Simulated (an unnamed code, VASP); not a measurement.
**AlAs in two plane-wave programs**

One calculation is typed for both programs; each brings its own data sets. How far apart do they land? The cell is taken from a series of runs on this material, whose earlier steps may have relaxed, scaled, displaced or heated it; both programs get it as it stands.

Program: the unnamed code. Level of theory: plane waves, with VASP 6.6.1 beside it; PBE. Results are calculated unless marked as measured.

### Step 1. Set-up

The structure is tetragonal, space group I-4m2 (No. 119). Conventional cell: a = 3.929 Å, b = 3.929 Å, c = 5.886 Å, α = 90.00°, β = 90.00°, γ = 90.00°. Nearest to Al lie 4 As at 2.45 Å. Nearest to As lie 4 Al at 2.45 Å. Farther neighbours are not listed.

### Step 2. VASP: zone-centre phonons, PBE

Second derivatives magnify differences that forces hide, and they need a tight electronic threshold.

Lines of VASP's logs that name or quote its potential files are left out.

INCAR

```
SYSTEM = AlAs
PREC = Accurate
ENCUT = 500
EDIFF = 1E-08
NELM = 120
ISMEAR = 0
SIGMA = 0.01
LREAL = .FALSE.
ALGO = Normal
GGA = PE
NBANDS = 10
LORBIT = 11
LWAVE = .FALSE.
LCHARG = .FALSE.
ISIF = 2
IBRION = 8
LEPSILON = .TRUE.
LASPH = .TRUE.
GGA_COMPAT = .FALSE.
EFERMI = MIDGAP
KPAR = 2
```

POSCAR

```
AlAs
1.0
    0.0000000000      2.7780987024      2.9428739026
    2.7780987024      0.0000000000      2.9428739026
    2.7780987024      2.7780987024      0.0000000000
Al As
1 1
Direct
    0.0000000000      0.0000000000      0.0000000000
    0.7500000000      0.7500000000      0.7500000000
```

KPOINTS

```
Automatic mesh
0
Gamma
12 12 12
0 0 0
```

The projector-augmented-wave data sets are Al and As (PBE family, release 64).

Started as:

```bash
$ mpirun -np 2 vasp_std
```

Numbers of over 12 decimals in the logs are rounded to 6 here.

Log:

```text
[banner, memory and clock lines left out]
running    2 mpi-ranks, on    1 nodes
 distrk:  each k-point on    1 cores,    2 groups
 distr:  one band on    1 cores,    1 groups

 POSCAR found type information on POSCAR AlAs
 POSCAR found :  2 types and       2 ions
 LDA part: xc-table for (Slater+PW92), standard interpolation
 POSCAR, INCAR and KPOINTS ok, starting setup
 FFT: planning ... GRIDC
 FFT: planning ... GRID_SOFT
 FFT: planning ... GRID
 WAVECAR not read
 entering main loop
       N       E                     dE             d eps       ncg     rms          rms(c)
DAV:   1     0.133723050854E+02    0.13372E+02   -0.29134E+03  3276   0.577E+02
DAV:   2    -0.866066902920E+01   -0.22033E+02   -0.20983E+02  4268   0.879E+01
DAV:   3    -0.957412898968E+01   -0.91346E+00   -0.91161E+00  4070   0.186E+01
DAV:   4    -0.958110448878E+01   -0.69755E-02   -0.69750E-02  3908   0.189E+00
DAV:   5    -0.958122474286E+01   -0.12025E-03   -0.12025E-03  3880   0.237E-01    0.321E+00
DAV:   6    -0.939049070135E+01    0.19073E+00   -0.35118E-01  3504   0.231E+00    0.186E+00
DAV:   7    -0.935712264243E+01    0.33368E-01   -0.17179E-01  3858   0.175E+00    0.680E-01
DAV:   8    -0.935761961806E+01   -0.49698E-03   -0.11323E-02  3496   0.537E-01    0.107E-01
DAV:   9    -0.935774462340E+01   -0.12501E-03   -0.39672E-04  3856   0.125E-01    0.620E-02
DAV:  10    -0.935787161264E+01   -0.12699E-03   -0.18535E-04  3638   0.789E-02    0.794E-03
DAV:  11    -0.935787342988E+01   -0.18172E-05   -0.21634E-05  4002   0.201E-02    0.681E-03
DAV:  12    -0.935787325934E+01    0.17053E-06   -0.15438E-06  3670   0.698E-03    0.231E-03
DAV:  13    -0.935787337784E+01   -0.11850E-06   -0.50884E-07  3722   0.332E-03    0.150E-03
DAV:  14    -0.935787337105E+01    0.67861E-08   -0.32842E-08  3740   0.909E-04
   1 F= -.93578734E+01 E0= -.93578734E+01  d E =0.000000E+00
 Linear response reoptimize wavefunctions to high precision
DAV:   1    -0.935787337822E+01   -0.71682E-08   -0.34084E-09  3724   0.286E-04
DAV:   2    -0.935787337824E+01   -0.22965E-10   -0.23551E-11  1824   0.379E-05
 Linear response G [H, r] |phi>, progress :
  Direction:   1
       N       E                     dE             d eps       ncg     rms
RMM:   1    -0.417865410444E+02   -0.41787E+02    0.58460E+01  8346   0.445E+01
RMM:   2    -0.341723677103E+02    0.76142E+01   -0.33818E+00  5348   0.112E+01
RMM:   3    -0.341832898155E+02   -0.10922E-01   -0.61697E-02  5475   0.155E+00
RMM:   4    -0.341836460452E+02   -0.35623E-03   -0.14771E-03  5806   0.262E-01
RMM:   5    -0.341836584693E+02   -0.12424E-04   -0.66180E-05  5758   0.530E-02
RMM:   6    -0.341836589981E+02   -0.52878E-06   -0.52937E-06  5990   0.121E-02
RMM:   7    -0.341836589259E+02    0.72127E-07   -0.10715E-06  5969   0.292E-03
RMM:   8    -0.341836589194E+02    0.65013E-08   -0.18786E-06  6225   0.774E-04
RMM:   9    -0.341836588879E+02    0.31558E-07    0.24861E-06  5693   0.243E-04
RMM:  10    -0.341836588305E+02    0.57350E-07    0.20295E-07  4455   0.109E-04
RMM:  11    -0.341836587051E+02    0.12540E-06    0.42439E-06  3333   0.834E-05
RMM:  12    -0.341836588012E+02   -0.96088E-07    0.11757E-06  2747   0.821E-05
RMM:  13    -0.341836587134E+02    0.87794E-07    0.28304E-06  2207   0.818E-05
RMM:  14    -0.341836587375E+02   -0.24097E-07    0.46053E-06  1909   0.815E-05
 Linear response G [H, r] |phi>, progress :
  Direction:   2
       N       E                     dE             d eps       ncg     rms
RMM:   1    -0.353684487158E+02   -0.35368E+02    0.90280E+01  8235   0.427E+01
RMM:   2    -0.302626944216E+02    0.51058E+01   -0.27532E+00  5350   0.103E+01
RMM:   3    -0.302772563539E+02   -0.14562E-01   -0.53941E-02  5485   0.143E+00
RMM:   4    -0.302775955132E+02   -0.33916E-03   -0.12662E-03  5812   0.244E-01
RMM:   5    -0.302776142640E+02   -0.18751E-04   -0.56826E-05  5773   0.497E-02
RMM:   6    -0.302776150340E+02   -0.77005E-06   -0.32302E-06  5985   0.115E-02
RMM:   7    -0.302776151033E+02   -0.69337E-07   -0.20982E-07  5977   0.279E-03
RMM:   8    -0.302776151031E+02    0.27786E-09    0.60957E-07  6190   0.766E-04
RMM:   9    -0.302776151061E+02   -0.30036E-08   -0.33308E-07  5655   0.254E-04
RMM:  10    -0.302776150735E+02    0.32610E-07   -0.73556E-07  4337   0.130E-04
RMM:  11    -0.302776150641E+02    0.93668E-08   -0.86052E-07  3298   0.105E-04
RMM:  12    -0.302776150660E+02   -0.18802E-08   -0.12697E-06  2728   0.103E-04
RMM:  13    -0.302776150636E+02    0.23268E-08   -0.89937E-07  2208   0.103E-04
RMM:  14    -0.302776150637E+02   -0.16303E-10   -0.85393E-07  1942   0.102E-04
 Linear response G [H, r] |phi>, progress :
  Direction:   3
       N       E                     dE             d eps       ncg     rms
RMM:   1    -0.386424308531E+02   -0.38642E+02    0.65941E+01  8152   0.429E+01
RMM:   2    -0.322061847897E+02    0.64362E+01   -0.30296E+00  5341   0.106E+01
RMM:   3    -0.322169905014E+02   -0.10806E-01   -0.60361E-02  5419   0.149E+00
[...]
RMM:   5    -0.116825303079E+01   -0.59636E-07   -0.28381E-07  5476   0.295E-03
RMM:   6    -0.116825303404E+01   -0.32526E-08   -0.10924E-08  5586   0.661E-04
 change of polarisation eV/A/(eV/A) component  3 :     0.989    -0.522     2.337
 dielectric tensor                  component  3 :     3.939    -2.078    10.308
 Linear response to external field, progress :
[...]
RMM:   2    -0.116815056237E+01   -0.20992E-01   -0.12260E-02  9176   0.575E-01    0.149E+00
RMM:   3    -0.112353385680E+01    0.44617E-01   -0.39067E-02  9082   0.893E-01    0.836E-01
RMM:   4    -0.117728626975E+01   -0.53752E-01   -0.40763E-02  9132   0.976E-01    0.173E-01
RMM:   5    -0.120124610721E+01   -0.23960E-01   -0.14440E-03  9162   0.242E-01    0.259E-02
RMM:   6    -0.120192693616E+01   -0.68083E-03   -0.52287E-05  9580   0.367E-02    0.165E-02
RMM:   7    -0.120308643256E+01   -0.11595E-02   -0.24735E-05  9144   0.291E-02    0.185E-03
RMM:   8    -0.120311571287E+01   -0.29280E-04   -0.14011E-06  9816   0.387E-03    0.557E-04
RMM:   9    -0.120311096018E+01    0.47527E-05   -0.14141E-07  9500   0.176E-03    0.146E-04
RMM:  10    -0.120311544620E+01   -0.44860E-05   -0.28544E-08  9881   0.406E-04    0.735E-05
RMM:  11    -0.120311262499E+01    0.28212E-05   -0.48344E-08  8841   0.111E-04    0.118E-05
RMM:  12    -0.120311325529E+01   -0.63031E-06   -0.87164E-11  5140   0.352E-05    0.594E-06
 change of polarisation eV/A/(eV/A) component  3 :     0.767     0.169     2.176
 dielectric tensor                  component  3 :     3.055     0.672     9.668
 Linear response DOF=           4
 Linear response progress:
  Degree of freedom:   1/  4
       N       E                     dE             d eps       ncg     rms          rms(c)
RMM:   1    -0.707414369486E-02   -0.70741E-02    0.15624E-05 23485   0.539E-01
RMM:   2    -0.589135986184E-02    0.11828E-02   -0.51025E-04 14724   0.140E-01    0.463E-02
RMM:   3    -0.582199687846E-02    0.69363E-04   -0.20442E-05 15650   0.312E-02    0.292E-02
RMM:   4    -0.576289150255E-02    0.59105E-04   -0.17469E-05 14943   0.313E-02    0.217E-03
RMM:   5    -0.575243212092E-02    0.10459E-04   -0.54714E-07 16195   0.388E-03    0.992E-04
RMM:   6    -0.574663348706E-02    0.57986E-05   -0.11296E-07 15756   0.170E-03    0.343E-04
RMM:   7    -0.574613150963E-02    0.50198E-06   -0.13714E-08 16167   0.498E-04    0.101E-04
RMM:   8    -0.574603542227E-02    0.96087E-07   -0.89563E-10 16234   0.155E-04    0.233E-05
RMM:   9    -0.574601972781E-02    0.15694E-07    0.21480E-09 16674   0.389E-05    0.712E-06
RMM:  10    -0.574600501563E-02    0.14712E-07    0.29658E-09 16609   0.128E-05    0.133E-06
RMM:  11    -0.574600921734E-02   -0.42017E-08    0.84153E-10 17572   0.402E-06    0.579E-07
 first order change of Fermi-energy  -0.98959E-05
 force on displaced ion       1 direction 1 :  -9.275   0.000  -0.000
 Born effective charge ion    1 direction 1 :   2.042   0.000   0.000
 Linear response progress:
  Degree of freedom:   2/  4
       N       E                     dE             d eps       ncg     rms          rms(c)
RMM:   1    -0.721300060946E-02   -0.72130E-02    0.27414E-03 13355   0.557E-01
RMM:   2    -0.613111840707E-02    0.10819E-02   -0.49677E-04  8758   0.137E-01    0.479E-02
RMM:   3    -0.608279399402E-02    0.48324E-04   -0.20014E-05  9162   0.316E-02    0.299E-02
RMM:   4    -0.605668992085E-02    0.26104E-04   -0.16791E-05  8776   0.294E-02    0.301E-03
RMM:   5    -0.604512063803E-02    0.11569E-04   -0.61300E-07  9396   0.491E-03    0.925E-04
RMM:   6    -0.604020218156E-02    0.49185E-05   -0.85416E-08  9296   0.164E-03    0.372E-04
RMM:   7    -0.603944093854E-02    0.76124E-06   -0.86297E-09  9391   0.546E-04    0.103E-04
RMM:   8    -0.603920454949E-02    0.23639E-06   -0.13760E-09  9545   0.152E-04    0.382E-05
RMM:   9    -0.603922171565E-02   -0.17166E-07   -0.19400E-10  9508   0.571E-05    0.642E-06
RMM:  10    -0.603920106639E-02    0.20649E-07    0.12322E-09  9847   0.148E-05    0.297E-06
RMM:  11    -0.603920701324E-02   -0.59469E-08   -0.26507E-09  9913   0.640E-06    0.857E-07
 first order change of Fermi-energy   0.13484E+01
 force on displaced ion       1 direction 3 :   0.000   0.000  -9.628
 Born effective charge ion    1 direction 3 :   0.000   0.000   2.304
 Linear response progress:
  Degree of freedom:   3/  4
       N       E                     dE             d eps       ncg     rms          rms(c)
RMM:   1    -0.446782720144E-01   -0.44678E-01    0.84125E-02 22036   0.116E+00
RMM:   2    -0.447273908853E-01   -0.49119E-04   -0.83946E-04 15215   0.193E-01    0.837E-02
RMM:   3    -0.449367886616E-01   -0.20940E-03   -0.54707E-05 15767   0.400E-02    0.488E-02
RMM:   4    -0.453993608321E-01   -0.46257E-03   -0.49118E-05 15494   0.381E-02    0.616E-03
RMM:   5    -0.453970836057E-01    0.22772E-05   -0.15831E-06 16219   0.752E-03    0.217E-03
RMM:   6    -0.453905504861E-01    0.65331E-05   -0.28075E-08 16697   0.104E-03    0.130E-03
RMM:   7    -0.453868785114E-01    0.36720E-05   -0.16871E-08 16003   0.871E-04    0.957E-05
RMM:   8    -0.453868620095E-01    0.16502E-07    0.88940E-10 16805   0.174E-04    0.577E-05
RMM:   9    -0.453870293132E-01   -0.16730E-06    0.15869E-09 16561   0.696E-05    0.969E-06
RMM:  10    -0.453870587602E-01   -0.29447E-07    0.17813E-09 17558   0.137E-05    0.508E-06
RMM:  11    -0.453870665343E-01   -0.77741E-08    0.18321E-09 16554   0.708E-06    0.106E-06
 first order change of Fermi-energy   0.49982E-04
 force on displaced ion       2 direction 1 :  -9.277   0.000  -0.000
 Born effective charge ion    2 direction 1 :  -2.049   0.000   0.000
 Linear response progress:
  Degree of freedom:   4/  4
       N       E                     dE             d eps       ncg     rms          rms(c)
RMM:   1    -0.450105761982E-01   -0.45011E-01    0.89791E-02 12728   0.117E+00
RMM:   2    -0.450993508364E-01   -0.88775E-04   -0.86725E-04  9035   0.195E-01    0.894E-02
RMM:   3    -0.453293133165E-01   -0.22996E-03   -0.72624E-05  9180   0.439E-02    0.515E-02
RMM:   4    -0.458296135852E-01   -0.50030E-03   -0.65877E-05  8985   0.418E-02    0.694E-03
RMM:   5    -0.458285301650E-01    0.10834E-05   -0.21989E-06  9440   0.896E-03    0.240E-03
RMM:   6    -0.458218396024E-01    0.66906E-05   -0.31789E-08  9720   0.118E-03    0.144E-03
RMM:   7    -0.458184032300E-01    0.34364E-05   -0.16311E-08  9391   0.865E-04    0.123E-04
RMM:   8    -0.458184395584E-01   -0.36328E-07   -0.26769E-10  9759   0.172E-04    0.470E-05
RMM:   9    -0.458185473580E-01   -0.10780E-06    0.50946E-10  9561   0.777E-05    0.993E-06
RMM:  10    -0.458185572286E-01   -0.98707E-08    0.86654E-10 10205   0.128E-05    0.625E-06
 first order change of Fermi-energy  -0.13478E+01
 force on displaced ion       2 direction 3 :  -0.000  -0.000  -9.629
 Born effective charge ion    2 direction 3 :   0.000   0.000  -2.308
 Born effective charges drift removed
 Linear response finished
```

OUTCAR, selected parts (step 2):

```text
ion  position               nearest neighbor table
   1  0.000  0.000  0.000-   2 2.45   2 2.45   2 2.45   2 2.45
   2  0.750  0.750  0.750-   1 2.45   1 2.45   1 2.45   1 2.45

  LATTYP: Found a body centered tetragonal cell.
 ALAT       =     3.9288248625
 C/A-ratio  =     1.4980937077

 Subroutine GETGRP returns: Found  8 space group operations
 (whereof  8 operations were pure point group operations)

The static configuration has the point symmetry D_2d.

 Found    163 irreducible k-points:

   k-points           NKPTS =    163   k-points in BZ     NKDIM =    163   number of bands    NBANDS=     10

   dimension x,y,z NGX =    30 NGY =   30 NGZ =   30
   dimension x,y,z NGXF=    60 NGYF=   60 NGZF=   60

   ENCUT  =  500.0 eV  36.75 Ry    6.06 a.u.   7.38  7.38  7.16*2*pi/ulx,y,z

   NELECT =       8.0000    total number of electrons

 k-points in reciprocal lattice and weights: Automatic mesh
   0.00000000  0.00000000  0.00000000       0.001
   0.08333333  0.00000000  0.00000000       0.005
   0.16666667  0.00000000  0.00000000       0.005
   0.25000000  0.00000000  0.00000000       0.005
   0.33333333 -0.00000000  0.00000000       0.005
   0.41666667  0.00000000  0.00000000       0.005
   0.50000000  0.00000000  0.00000000       0.002
   0.08333333  0.08333333  0.00000000       0.001
   0.16666667  0.08333333  0.00000000       0.005
[...]
-0.33333333  0.16666667  0.50000000       0.002
  -0.25000000  0.25000000  0.50000000       0.001

 average (electrostatic) potential at core
       1 -76.2047       2 -49.5832

  Total        1.0544823      1.0544823      0.0579251      0.0000000      0.0000000      0.0000000
  in kB       37.1922871     37.1922871      2.0430571      0.0000000      0.0000000      0.0000000
  external PRESSURE =      25.4758771 kB  Pullay stress =       0.0000000 kB

  energy-cutoff  :      500.00
  volume of cell :       45.43
      direct lattice vectors                 reciprocal lattice vectors
     0.000000000  2.778098702  2.942873903    -0.179979206  0.179979206  0.169901945
     2.778098702  0.000000000  2.942873903     0.179979206 -0.179979206  0.169901945
     2.778098702  2.778098702  0.000000000     0.179979206  0.179979206 -0.169901945

 POSITION                                       TOTAL-FORCE (eV/Angst)
 -----------------------------------------------------------------------------------
      0.00000      0.00000      0.00000         0.000000     -0.000000     -0.000000
      4.16715      4.16715      4.41431         0.000000      0.000000      0.000000
 -----------------------------------------------------------------------------------
    total drift:                                0.000000      0.000000     -0.000000

 MACROSCOPIC STATIC DIELECTRIC TENSOR (including local field effects in DFT)
 ------------------------------------------------------
           9.337792     0.000000     0.000000
           0.000000     9.337792    -0.000000
           0.000000    -0.000000     9.668353
 ------------------------------------------------------

 PIEZOELECTRIC TENSOR (including local field effects)  for field in x, y, z        (C/m^2)
          XX          YY          ZZ          XY          YZ          ZX
  --------------------------------------------------------------------------------
  x     0.00000     0.00000     0.00000     0.00000     0.67383     0.00000
  y     0.00000    -0.00000     0.00000     0.00000     0.00000     0.67384
  z     0.00000     0.00000     0.00000     0.63690     0.00000     0.00000

 BORN EFFECTIVE CHARGES (including local field effects) (in |e|, cummulative output)
 ---------------------------------------------------------------------------------
 ion    1
    1     2.04645     0.00000     0.00000
    2     0.00000     2.04645     0.00000
    3     0.00000     0.00000     2.30610
 ion    2
    1    -2.04645     0.00000     0.00000
    2     0.00000    -2.04645     0.00000
    3     0.00000     0.00000    -2.30610

 Eigenvectors and eigenvalues of the dynamical matrix
 ----------------------------------------------------

   1 f  =   10.891506 THz    68.433351 2PiTHz  363.301537 cm-1    45.043629 meV
             X         Y         Z           dx          dy          dz
      0.000000  0.000000  0.000000     0.000000    0.000000    0.857438
      4.167148  4.167148  4.414311     0.000000    0.000000   -0.514587

   2 f  =   10.690009 THz    67.167307 2PiTHz  356.580316 cm-1    44.210305 meV
             X         Y         Z           dx          dy          dz
      0.000000  0.000000  0.000000     0.000000    0.857436    0.000000
      4.167148  4.167148  4.414311     0.000000   -0.514591    0.000000

   3 f  =   10.690009 THz    67.167307 2PiTHz  356.580316 cm-1    44.210305 meV
             X         Y         Z           dx          dy          dz
      0.000000  0.000000  0.000000     0.857436   -0.000000    0.000000
      4.167148  4.167148  4.414311    -0.514591    0.000000    0.000000

   4 f/i=    0.000354 THz     0.002227 2PiTHz    0.011823 cm-1     0.001466 meV
             X         Y         Z           dx          dy          dz
      0.000000  0.000000  0.000000     0.000000    0.000000   -0.514587
      4.167148  4.167148  4.414311     0.000000    0.000000   -0.857438

   5 f/i=    0.000391 THz     0.002457 2PiTHz    0.013043 cm-1     0.001617 meV
             X         Y         Z           dx          dy          dz
      0.000000  0.000000  0.000000     0.436169    0.273058    0.000000
      4.167148  4.167148  4.414311     0.726765    0.454982    0.000000

   6 f/i=    0.000391 THz     0.002457 2PiTHz    0.013043 cm-1     0.001617 meV
             X         Y         Z           dx          dy          dz
      0.000000  0.000000  0.000000     0.273058   -0.436169    0.000000
      4.167148  4.167148  4.414311     0.454982   -0.726765    0.000000

 MACROSCOPIC STATIC DIELECTRIC TENSOR IONIC CONTRIBUTION
 ------------------------------------------------------
           1.798535     0.000000     0.000000
           0.000000     1.798535     0.000000
           0.000000     0.000000     2.200171
 ------------------------------------------------------

 ELASTIC MODULI CONTR FROM IONIC RELAXATION (kBar)
 Direction    XX          YY          ZZ          XY          YZ          ZX
 --------------------------------------------------------------------------------
 XX           0.0000      0.0000      0.0000      0.0000      0.0000      0.0000
 YY           0.0000      0.0000      0.0000      0.0000      0.0000      0.0000
 ZZ           0.0000      0.0000      0.0000      0.0000      0.0000      0.0000
 XY           0.0000      0.0000      0.0000   -234.6653      0.0000      0.0000
 YZ           0.0000      0.0000      0.0000      0.0000   -259.4485      0.0000
 ZX           0.0000      0.0000      0.0000      0.0000      0.0000   -246.2681
 --------------------------------------------------------------------------------

 PIEZOELECTRIC TENSOR IONIC CONTR  for field in x, y, z        (C/m^2)
          XX          YY          ZZ          XY          YZ          ZX
  --------------------------------------------------------------------------------
  x     0.00000     0.00000     0.00000     0.00000    -0.64277     0.00000
  y     0.00000     0.00000     0.00000     0.00000     0.00000    -0.62623
  z     0.00000     0.00000     0.00000    -0.67612     0.00000     0.00000
```

Energies printed during the response cycles are not total energies of the cell. The dielectric response converges more slowly with the mesh than energies do, so tensor and charges may still move on a finer one.

(Part 1 of 2 ends here.)

[Lines on the potential files, build, host, timing and source positions are cut from VASP's logs without a mark.]

[Logs are printed without paths, hosts, clocks, repeated set-up lines and the standing remarks that a program may print on its own settings, such as how far it seeks lower states.]

[Hosts, paths, dates, database ids (printed as entryN), source tags and the programs' standing remarks are cut or masked in the printed files.]

[VASP runs that did not converge can be left out without a line of their own.]
